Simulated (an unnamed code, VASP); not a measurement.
# Thermal stress and wafer bow of a (100)-textured diamond film on Si(100)

Diamond films are grown on silicon as heat spreaders and as layers for micromechanical parts. The two solids shrink differently on cooling, and an engineer needs to know whether the wafer will still lie flat enough for lithography and whether the film will stay on. The case here is a 3 µm film, free of stress at the process temperature, cooled by 300 K on a 150 mm wafer. The first route taken to the stress contains an error, which a check exposes and which is then put right.

| quantity | symbol | value | unit | origin |
| --- | --- | --- | --- | --- |
| elastic constant C₁₁ of the film | C_11 | 1063 | GPa | computed [1] |
| elastic constant C₁₂ of the film | C_12 | 127.6 | GPa | computed [1] |
| elastic constant C₁₁ of the wafer | C^s_11 | 165.64 | GPa | measured [2] |
| elastic constant C₁₂ of the wafer | C^s_12 | 63.940 | GPa | measured [3] |
| linear expansion coefficient of the film | α_f | 1 | 10⁻⁶/K | measured [4] |
| linear expansion coefficient of the wafer | α_s | 2.6 | 10⁻⁶/K | measured [5] |
| cooling from the stress-free temperature | ΔT | 300 | K | chosen condition |
| film thickness | h_f | 3000 | nm | chosen condition |
| wafer thickness | h_s | 675 | µm | chosen condition |
| wafer diameter | D | 150 | mm | chosen condition |
| measured C₁₁ of the film material, as printed | C^m_11' | 10.764 | 1e12 dyn/cm2 | measured [6] |
| measured C₁₂ of the film material, as printed | C^m_12' | 1.2520 | 1e12 dyn/cm2 | measured [7] |

[1] Computed: VASP 6.6.1, plane waves and PAW, Kohn-Sham DFT, PBE with D3(BJ).

[2] Measured: a printed reference work on temperature effects in silicon MEMS resonant accelerometers; C11; single crystal; Compiled literature constant used as simulation input; temperature and doping not stated, presumably near room temperature.

[3] Measured: a printed reference work on temperature effects in silicon MEMS resonant accelerometers; C12; single crystal; Compiled literature constant used as simulation input; temperature and doping not stated, presumably near room temperature.

[4] Measured: a printed reference work on thermal expansion coefficients and introduction to heat; linear coefficient; 293.15 K; rounded to one significant figure.

[5] Measured: a printed reference work on physical constants and properties of common semiconductors; linear coefficient; 300 K.

[6] Measured: a printed reference work on physical properties of diamond semiconductor (original work of 1975); C11; 296 K; Brillouin scattering.

[7] Measured: a printed reference work on physical properties of diamond semiconductor (original work of 1975); C12; 296 K; Brillouin scattering.

## The strain imposed by the wafer

The film is so thin that it must take the in-plane size of the wafer. Left alone it would shrink by α_f ΔT, but it is made to shrink by α_s ΔT. With ΔT counted positive for cooling and tension positive, its elastic strain is

ε = (α_f − α_s) ΔT

ε = (1 − 2.6) × 10⁻⁶ K⁻¹ × 300 K = −4.80×10⁻⁴

Silicon shrinks more and squeezes the diamond. Both expansion coefficients are taken as constant over the cooling.

## From strain to stress

In a (100)-textured film two cube axes of every grain lie in the plane. The elastic constant that links stress and strain along a cube axis is C₁₁, so the film modulus is taken as

M_f = C₁₁ = 1063 GPa

and the stress follows as

σ = M_f ε = 1063 GPa × (−4.80×10⁻⁴) × 1000 MPa/GPa = −510.2 MPa

## A check with an isotropic film

For an isotropic film under equal stresses in the plane, each in-plane strain is (σ − νσ)/E, so the modulus must be E/(1 − ν). The constant C₁₁ of an isotropic solid is instead

C₁₁ = E(1 − ν)/[(1 + ν)(1 − 2ν)]

The two agree at ν = 0 and, by coincidence, at ν = 1/3, but nowhere else. As ν approaches ½, C₁₁ grows without limit, while E/(1 − ν) tends to 2E. The modulus chosen above cannot be right.

The fault lies in the conditions under which C₁₁ applies: strain along one axis, with the other two strains held at zero. The film is strained along two axes and is free to change its thickness. Hooke's law for the cubic crystal, with equal in-plane strains ε and normal strain ε_z, reads

σ = (C₁₁ + C₁₂) ε + C₁₂ ε_z

0 = 2C₁₂ ε + C₁₁ ε_z

The second line states that the surface normal carries no stress. Eliminating ε_z gives σ = Mε with

M₁₀₀ = C₁₁ + C₁₂ − 2C₁₂²/C₁₁

For isotropic constants this reduces to E/(1 − ν), as it must. Rotating a grain about its normal leaves the result unchanged, so it holds for the textured film as well as for a single crystal.

## The corrected stress

M_f = 1063 + 127.6 − 2 × 127.6²/1063 = 1160 GPa

σ = 1160 GPa × (−4.80×10⁻⁴) × 1000 MPa/GPa = −556.8 MPa

The slip made the stress about 8 % too small. The part left out of the modulus is C₁₂(1 − 2C₁₂/C₁₁), which is modest here because C₁₂ of diamond is small beside C₁₁. It changes sign where C₁₂ exceeds half of C₁₁, and there the same slip would make the stress too large.

The strain energy stored in an area of film is

𝒢 = M_f ε² h_f = 1160×10⁹ Pa × (4.80×10⁻⁴)² × 3000×10⁻⁹ m = 0.80 J/m²

Since the film is compressed, the danger is buckling and peeling rather than open cracks. An interface that needs more energy than this to separate will not be peeled by the thermal stress alone.

## Curvature and bow

The film force per unit width, σh_f, acts at half the wafer thickness from the mid-plane. Its moment is balanced by the bending of the wafer:

σh_f × h_s/2 = M_s h_s³ κ/12

This neglects the film's own stiffness, and gives Stoney's formula:

κ = 6σh_f/(M_s h_s²)

The wafer has the same orientation, so the same law gives its modulus:

M_s = 165.64 + 63.940 − 2 × 63.940²/165.64 = 180.2 GPa

κ = 6 × (−556.8×10⁶ Pa) × 3000×10⁻⁹ m / [180.2×10⁹ Pa × (675×10⁻⁶ m)²] = −0.1221 m⁻¹

A shallow spherical cap of this curvature has a bow of

δ = κD²/8 = −0.1221 m⁻¹ × (0.150 m)²/8 = −343 µm

The negative sign means that the wafer is convex on the film side.

## Tests of the modulus and of Stoney's formula

The film modulus rests on computed elastic constants. Measured ones, from Brillouin scattering at 296 K, are converted with 10¹² dyn/cm² = 100 GPa:

Cᵐ₁₁ = 10.764 × 100 = 1076.4 GPa

Cᵐ₁₂ = 1.2520 × 100 = 125.20 GPa

M_m = 1076.4 + 125.20 − 2 × 125.20²/1076.4 = 1172 GPa

σ_m = 1172 GPa × (−4.80×10⁻⁴) × 1000 MPa/GPa = −563 MPa

The curvature is held against Timoshenko's exact result for a bonded bilayer, which uses the same moduli and strain and so tests only the thin-film approximation.

| quantity | this estimate | held against | unit | estimate less reference |
| --- | --- | --- | --- | --- |
| biaxial modulus of the film | 1160 | 1172 (a) | GPa | −12 (−1.0 %) |
| curvature | −0.1221 | −0.1099 (b) | 1/m | −0.0122 (−11.1 %) |

(a) The same law with the measured elastic constants in the data.

(b) Exact result for a bonded bilayer of any thickness ratio (Timoshenko), same moduli and strain.

The moduli agree to one per cent, which is of no consequence here. Stoney's curvature, however, is 11 % too large in magnitude, although the film has less than a hundredth of the wafer's thickness.

The cause is the stiffness of diamond. The film force stretches the wafer surface by σh_f/(M_s h_s), and bending adds κh_s/2 = 3σh_f/(M_s h_s). The surface therefore yields by four times the first term and relieves the film. As a fraction of ε this relief is

4 M_f h_f/(M_s h_s)

With a modulus ratio of about 6.4 and a thickness ratio of about 0.0044, the fraction is about 0.11, which accounts for the miss. The same relief brings the film stress down to roughly 0.50 GPa and the bow to roughly 0.31 mm.

That bow is still nearly half the wafer thickness. A cap this deep also stretches the mid-plane, which stiffens the wafer, so linear theory somewhat overestimates the curvature. At much larger bows the wafer can give up the spherical shape and bend into a cylinder.

## What limits the answer

For the stated cooling, the thermal mismatch leaves a compression of about half a gigapascal and a bow of about 0.3 mm. Lying free, such a wafer is not flat enough for lithography, which works to micrometres; it would have to be pulled flat on its chuck. The film stays on under the thermal stress if separating the interface takes more than about 0.8 J/m². Stress from growth adds to this with its own sign.

The weakest input is the expansion coefficient of diamond. Stress, curvature and bow are proportional to (α_f − α_s)ΔT, so a rise of 0.1×10⁻⁶ K⁻¹ in α_f lowers all three by about 6 %, and the stored energy by about twice that. A coefficient printed as 1 may stand for anything from about 0.95 to 1.5; the upper end would lower the stress by about 30 %.

Temperature probably acts in the same direction. Diamond's stiff lattice vibrations are still largely frozen at room temperature, so its expansion climbs steeply on heating, faster than silicon's. The mean mismatch over the 300 K should then be smaller than the room-temperature one, at a rough guess by ten to twenty per cent. For the same reason the result should not be scaled in proportion to ΔT up to the much hotter conditions in which diamond films are usually grown.

Wall times in the study that this comes from, which may hold more runs than are used here (2 atoms), on shared hosts:

| program | run | level | formula | k-mesh | cutoff | hardware | wall time |
| --- | --- | --- | --- | --- | --- | --- | --- |
| unnamed code | cell relaxation | PBEsol | Si | 9×9×9 | 420 eV | 8 threads of AMD EPYC 7R43 (Zen 3) | 5 s |
| VASP | cell relaxation | PBE+D3(BJ) | C | 13×13×13 | 520 eV | 2 MPI ranks of AMD EPYC 7R43 (Zen 3) | not given |
| VASP | SCF | PBE+D3(BJ) | C | 13×13×13 | 520 eV | 2 MPI ranks of AMD EPYC 7R43 (Zen 3) | not given |
| VASP | SCF and bands | PBE+D3(BJ) | C | 13×13×13 | 520 eV | 2 MPI ranks of AMD EPYC 7R43 (Zen 3) | not given |
| VASP | SCF and DOS | PBE+D3(BJ) | C | 19×19×19 | 520 eV | 2 MPI ranks of AMD EPYC 7R43 (Zen 3) | not given |
| VASP | finite displacements and strains | PBE+D3(BJ) | C | 13×13×13 | 560 eV | 2 MPI ranks of AMD EPYC 7R43 (Zen 3) | not given |
| VASP | SCF and optical response | PBE+D3(BJ) | C | 19×19×19 | 520 eV | 2 MPI ranks of AMD EPYC 7R43 (Zen 3) | not given |
| VASP | SCF | PBE | C | 7×7×7 | 520 eV | 2 MPI ranks of AMD EPYC 7R43 (Zen 3) | not given |
| VASP | SCF and bands | HSE06 | C | 7×7×7 | 520 eV | 2 MPI ranks of AMD EPYC 7R43 (Zen 3) | not given |

[Starting structures of one or more of these runs were taken from the Crystallography Open Database.]
